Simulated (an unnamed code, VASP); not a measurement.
## SrAlH3 in two plane-wave programs

Aim: how closely do two programs agree when they are given the same cell, functional and k mesh? The cell is taken from a series of runs on this material, whose earlier steps may have relaxed, scaled, displaced or heated it; both programs get it as it stands.

Method: plane waves, with VASP 6.6.1 beside it; PBEsol, in the unnamed code.

### Step 1. Starting point

Symmetry: Pm-3m, No. 221, cubic system. Conventional cell: a = 4.496 Å, b = 4.496 Å, c = 4.496 Å, α = 90.00°, β = 90.00°, γ = 90.00°. Nearest to Sr lie 6 H at 2.25 Å. Nearest to Al lie 12 H at 3.18 Å. Nearest to H lie 2 Sr at 2.25 Å. Farther neighbours are not listed.

### Step 2. The unnamed code: zone-centre phonons, PBEsol

The unnamed code runs on its PAW soft_1 files.

Second derivatives magnify differences that forces hide, and they need a tight electronic threshold.

Input file input.yaml:

```yaml
crystal:
  lattice:
    - [4.4956135358, 0.0, 0.0]
    - [0.0, 4.4956135358, 0.0]
    - [0.0, 0.0, 4.4956135358]
  atoms:
    - { symbol: Sr, position: [0.5, 0.5, 0.5] }
    - { symbol: Al, position: [0.0, 0.0, 0.0] }
    - { symbol: H, position: [0.0, 0.5, 0.5] }
    - { symbol: H, position: [0.5, 0.5, 0.0] }
    - { symbol: H, position: [0.5, 0.0, 0.5] }
kpoints:
  mp_grid: { grid: [8, 8, 8] }
hamiltonian:
  xc: pbesol
  pseudopotentials: { kind: paw, paw: { folder: soft_1 }, xc_functional: pbe }
scf:
  occupations: { method: methfessel_paxton, width: 0.2 }
output:
  eigenvalues: true
phonons:
  method: dfpt
```

Launch:

```bash
> dft run input.yaml --threads 4 --pin off --max-ram 10240MiB --backend cpu --events-out ev --progress --plain --runs-dir out
```

Numbers of over 12 decimals in the logs are rounded to 6 here.

What it wrote:

```text
zone centre: on kpoints.mp_grid the ground state, and the responses unless they are solved on pairs of k-points, stand on 125 of the mesh's 512 k-points, reduced under 8 symmetry operations, with k and −k counted as one. Each operation leaves every solved displacement unchanged or reverses it
Engine: dft, aarch64-unknown-linux-gnu
Pseudopotentials: kind: paw
Pseudopotential: Sr, paw, valence charge 10, recommended cutoff 420 eV (normal), soft_1/Sr.paw
Pseudopotential: Al, paw, valence charge 3, recommended cutoff 420 eV (normal), soft_1/Al.paw
Pseudopotential: H, paw, valence charge 1, recommended cutoff 420 eV (normal), soft_1/H.paw
Functional definition: PBEsol
  exchange = pbesol_x
  correlation = pbesol_c
Crystal: 5 atoms, lattice volume = 90.859 Å³
Basis set: ecut = 420 eV, 1791 PW (Γ), exchange–correlation on 64×64×64 points (8 copies of the dense FFT grid, shifted against one another)
Bands: 13, of which v1, the nominal top of the filled ones, is band 8 counted from 1 (7 counted from 0)
Symmetry: 48 space group operations
k-points: 125 of 512 (irreducible under 8 space group operations)
Non-local potential: Sr, projectors of the file, l = 0: 3, l = 1: 2, l = 2: 2
Non-local potential: Al, projectors of the file, l = 0: 2, l = 1: 2, l = 2: 1
Non-local potential: H, projectors of the file, l = 0: 2, l = 1: 1
PAW form: soft (Blöchl's): semilocal exchange-correlation on the pseudo side does not see the compensation charge
PAW frozen core: Sr, regenerated for the run's functional, and the local potential with it (the file was generated under x = pbe(κ = 0.804, μ = 0.219515), c = pbe(β = 0.066725))
PAW frozen core: Al, regenerated for the run's functional, and the local potential with it (the file was generated under x = pbe(κ = 0.804, μ = 0.219515), c = pbe(β = 0.066725))
PAW one-centre angular grid: Sr, 110 points (default); XC on 64 Gauss nodes
PAW one-centre angular grid: Al, 110 points (default); XC on 64 Gauss nodes
PAW one-centre angular grid: H, 110 points (default); XC on 64 Gauss nodes
Initial density: superposition of atomic densities (chi_scale 0.1, normalization cell, long waves kept (reshape's long-wave potential 0.00 eV rms))
Initial wavefunctions: pseudopotential atomic-orbital guess
Functional: x = pbesol(κ = 0.804, μ = 0.123457), c = pbesol(β = 0.046)
SCF iter   1: F=—  HF=-4064.007312 eV  |F-HF|=—  |Δ(HF+E_count)|=         —  Δρ=5.72e-2  dr2=5.26e0  ethr=3.10e-3  ⟨swp⟩=7.9  Hψ=13163  notcnv=0
preconditioner: auto → Kerker (q_TF=auto, 2.043 Å⁻¹)  [metal: Δε(μ)=0.049 eV  Ē_g=6.432 eV  σ=0.200 eV  W_gap=0.20  n_scr=18 (ndim 8)  ℏωp=11.0 eV  f_vac=0.000  D(μ)=0.05/eV (n_scr^D=0)]
SCF iter   2: F=—  HF=-4062.729723 eV  |F-HF|=—  |Δ(HF+E_count)|=    1.28e0  S|Δr|=    0.00e0  Δρ=2.85e-2  dr2=1.86e0  ethr=3.10e-3  ⟨swp⟩=2.8  Hψ=3653  notcnv=0  defer=96
preconditioner: auto → Resta (q_TF=auto, 2.043 Å⁻¹)  ε∞=4.3  [insulator: Δε(μ)=0.224 eV  Ē_g=6.094 eV  σ=0.200 eV  W_gap=0.67  n_scr=18 (ndim 8)  ℏωp=11.0 eV  f_vac=0.000  D(μ)=0.06/eV (n_scr^D=0)  ε∞_Penn≈4.3]
SCF iter   3: F=—  HF=-4062.085413 eV  |F-HF|=—  |Δ(HF+E_count)|=   6.44e-1  S|Δr|=    0.00e0  Δρ=7.91e-3  dr2=4.25e-2  ethr=3.10e-3  ⟨swp⟩=3.1  Hψ=3041  notcnv=0  defer=96
SCF iter   4: F=—  HF=-4062.076827 eV  |F-HF|=—  |Δ(HF+E_count)|=   8.59e-3  S|Δr|=    0.00e0  Δρ=1.87e-3  dr2=8.99e-3  ethr=2.66e-4  ⟨swp⟩=2.6  Hψ=3118  notcnv=0  defer=99
SCF iter   5: F=—  HF=-4062.074390 eV  |F-HF|=—  |Δ(HF+E_count)|=   2.44e-3  S|Δr|=    0.00e0  Δρ=4.16e-4  dr2=2.81e-4  ethr=5.62e-5  ⟨swp⟩=2.0  Hψ=1963  notcnv=0  defer=99
SCF iter   6: F=—  HF=-4062.074344 eV  |F-HF|=—  |Δ(HF+E_count)|=   4.62e-5  S|Δr|=    0.00e0  Δρ=6.05e-5  dr2=6.54e-6  ethr=1.76e-6  ⟨swp⟩=2.0  Hψ=1990  notcnv=0  defer=99
SCF iter   7: F=—  HF=-4062.074345 eV  |F-HF|=—  |Δ(HF+E_count)|=   1.72e-6  S|Δr|=    0.00e0  Δρ=2.20e-5  dr2=8.16e-7  ethr=4.09e-8  ⟨swp⟩=2.4  Hψ=2457  notcnv=0  defer=99
SCF iter   8: F=—  HF=-4062.074346 eV  |F-HF|=—  |Δ(HF+E_count)|=   5.46e-7  S|Δr|=    0.00e0  Δρ=2.75e-6  dr2=1.29e-8  ethr=5.10e-9  ⟨swp⟩=2.2  Hψ=1872  notcnv=0  defer=99
SCF iter   9: F=—  HF=-4062.074346 eV  |F-HF|=—  |Δ(HF+E_count)|=   4.79e-9  S|Δr|=    0.00e0  Δρ=4.35e-7  dr2=5.41e-11  ethr=8.08e-11  ⟨swp⟩=2.1  Hψ=2154  notcnv=0  defer=99
SCF iter  10: F=-4062.074346 eV  HF=-4062.074346 eV  |F-HF|=1.36e-12  |Δ(HF+E_count)|=  5.55e-11  S|Δr|=    0.00e0  Δρ=7.05e-8  dr2=5.20e-12  ethr=1.00e-12  ⟨swp⟩=14.5  Hψ=12719  notcnv=0
SCF 1 converged in 10 iterations: F = -4062.074346 eV  dr2 = 5.20e-12
  greatest PAW one-centre occupation: 0.987 electrons in one spin orbital (limit 2), on the Sr atom at site 0 (counted from 0), in its partial waves of l = 0
DFPT response loops at Γ: preconditioner auto → Kerker (q_TF=auto, 2.043 Å⁻¹) (partly filled bands, converged f_vac=0.000); β = 1.00, the filter's whole step (`scf.mixing.beta` (0.50) is not read by the response loops under this deck's `scf.mixing.preconditioner`; to damp them name `kerker` or `kerker_dos`, under which they read `scf.mixing.beta`, and type it under 1.00, their step now; both keys bind the ground state too); Broyden in place of MSR1
SCF converged after 10 iterations
Stability not checked: this state was not tested for a lower state beside it, because cold or Methfessel-Paxton smearing, or corrected tetrahedra, fill the levels in a way that the test cannot read (fill_not_monotonic; see scf.lower_state_search)
Free energy (F): -4062.074346 eV
Harris-Foulkes:  -4062.074346 eV  (|F-HF|=1.36e-12)
Internal energy: -4062.075336 eV  (E = F + TS)
E sigma→0 (E₀):  -4062.074594 eV
Entropy (-TS):   0.000991 eV (0.198 meV/atom)
Fermi energy:    2.811716 eV
Step filling:    the computed levels leave a gap of 0.1422 eV = 0.7 smearing widths at the electron count; against every level under it full and every level over it empty, smearing changes F+E_penalty+E_count by +0.604 meV and its σ→0 estimate by +0.356 meV
--- Per-component energies (eV) ---
  E_band       = -134.606299
  E_kinetic    = 288.596784
  E_local      = -890.089990  (includes V_loc(G=0)·N_el)
  E_nonlocal   = 247.415786
  E_hartree    = 240.560361
  E_xc         = -233.166109
  E_vxc        = -213.304453  (∫ρ·V_xc dr)
  E_paw        = -3097.948180  (= ΣΔE_a)
  E_vpaw       = -48.342420  (= ΣTr[D̂ρ^β])
  E_aug_tail   = -0.002764  (compensation charges beyond the density's cutoff)
  E_ewald      = -617.594712
  E_core_change = 0.153487  (= ΣΔE_core)
  E_smearing   = 0.000991  (= −TS)
  E_closure    = -0.000000  (closes the sum)
  Σ components = -4062.074346   (vs F -4062.074346, Δ=0.00e0)
--- Band table (eV; the first three rows and the last of 125) ---
  k-point 0: bands = [... 4 lower, -3.0198, 0.7202, 0.7202, 2.7485, 5.0527, 5.0527, 5.0527, 8.7194, ... 1 higher]
  k-point 1: bands = [... 4 lower, -2.8945, 0.7115, 0.7486, 2.4747, 5.0367, 5.0367, 5.3855, 8.6971, ... 1 higher]
  k-point 2: bands = [... 4 lower, -2.5352, 0.3797, 0.8199, 2.3683, 4.9926, 4.9926, 5.9379, 8.7326, ... 1 higher]
  k-point 124: bands = [... 4 lower, 0.0213, 1.8419, 1.8419, 1.8419, 2.6901, 2.6901, 2.6901, 8.6194, ... 1 higher]
--- Phonons (Γ-DFPT): 4 representative perturbations + reference, on 125 of 512 k-points (Σ response iterations 12) ---
  k mesh reduced under 8 symmetry operations, with k and −k counted as one. Each operation leaves every solved displacement unchanged or reverses it
  ASR residual: 1.522e-4 → 0.000e0 eV/Å²; symmetrization residual: 5.913e-7 eV/Å²
  ASR residual per site (eV/Å²): 1.52e-4 1.60e-5 2.92e-5 2.92e-5 2.92e-5
  Γ frequencies (cm⁻¹): -603.98 -603.98 -603.98 -505.00 -505.00 -505.00 0.00 0.00 0.00 101.58 101.58 101.58 1383.05 1383.05 1383.05
  non-analytic LO–TO correction: not included (Born effective charges unavailable; polar crystals: no LO–TO splitting at Γ)
```

Elapsed: 16 s, on 4 threads of Arm Neoverse V1, shared host; peak memory 0.69 GiB.

[end of part 1 of 3]

[Lines on the potential files, build, host, timing and source positions are cut from VASP's logs without a mark.]

[Logs are printed without paths, hosts, clocks, repeated set-up lines and the standing remarks that a program may print on its own settings, such as how far it seeks lower states.]

[Hosts, paths, dates, database ids (printed as entryN), source tags and the programs' standing remarks are cut or masked in the printed files.]

[VASP runs that did not converge can be left out without a line of their own.]
